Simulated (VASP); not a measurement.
Tl3Ge, 8 atoms in the cell. The typed cell holds 8 atoms: a = 7.048 Å, b = 7.048 Å, c = 5.350 Å, α = 90.00°, β = 90.00°, γ = 120.00°. The cell comes from a database or a generator and needn't be the stable form of this composition. The cell isn't the ideal one: atoms moved at random, drawn with an rms of 0.05 Å.

```yaml
Program: VASP 6.6.1
Task: single point
Functional: PBE
Potentials_or_basis: VASP PAW PBE potentials, release 64 (Tl_d, Ge_d)
Cutoff: 520 eV
k_mesh: 5 × 5 × 5
Occupations: fermi-dirac, width 0.05 eV
Spin: no spin polarisation
Further_INCAR_settings: ALGO = Normal; EDIFF = 1e-07; NBANDS = 63
```

Potentials or basis: VASP PAW PBE potentials, release 64 (Tl_d, Ge_d).

The run is started by

```sh
$ cat potpaw_PBE.64/Tl_d/POTCAR potpaw_PBE.64/Ge_d/POTCAR > POTCAR
$ mpirun -np 1 vasp_std > vasp.out
```

Hardware: 1 thread of AMD EPYC 9R45 96-Core Processor (Zen 5) (shared host).

Task: Estimate the wall time of this run.

Result: Wall time 11 min on 1 thread of AMD EPYC 9R45 96-Core Processor (Zen 5), on a shared host, peak memory 0.76 GiB. Counts: scf iterations 14, k points 63.
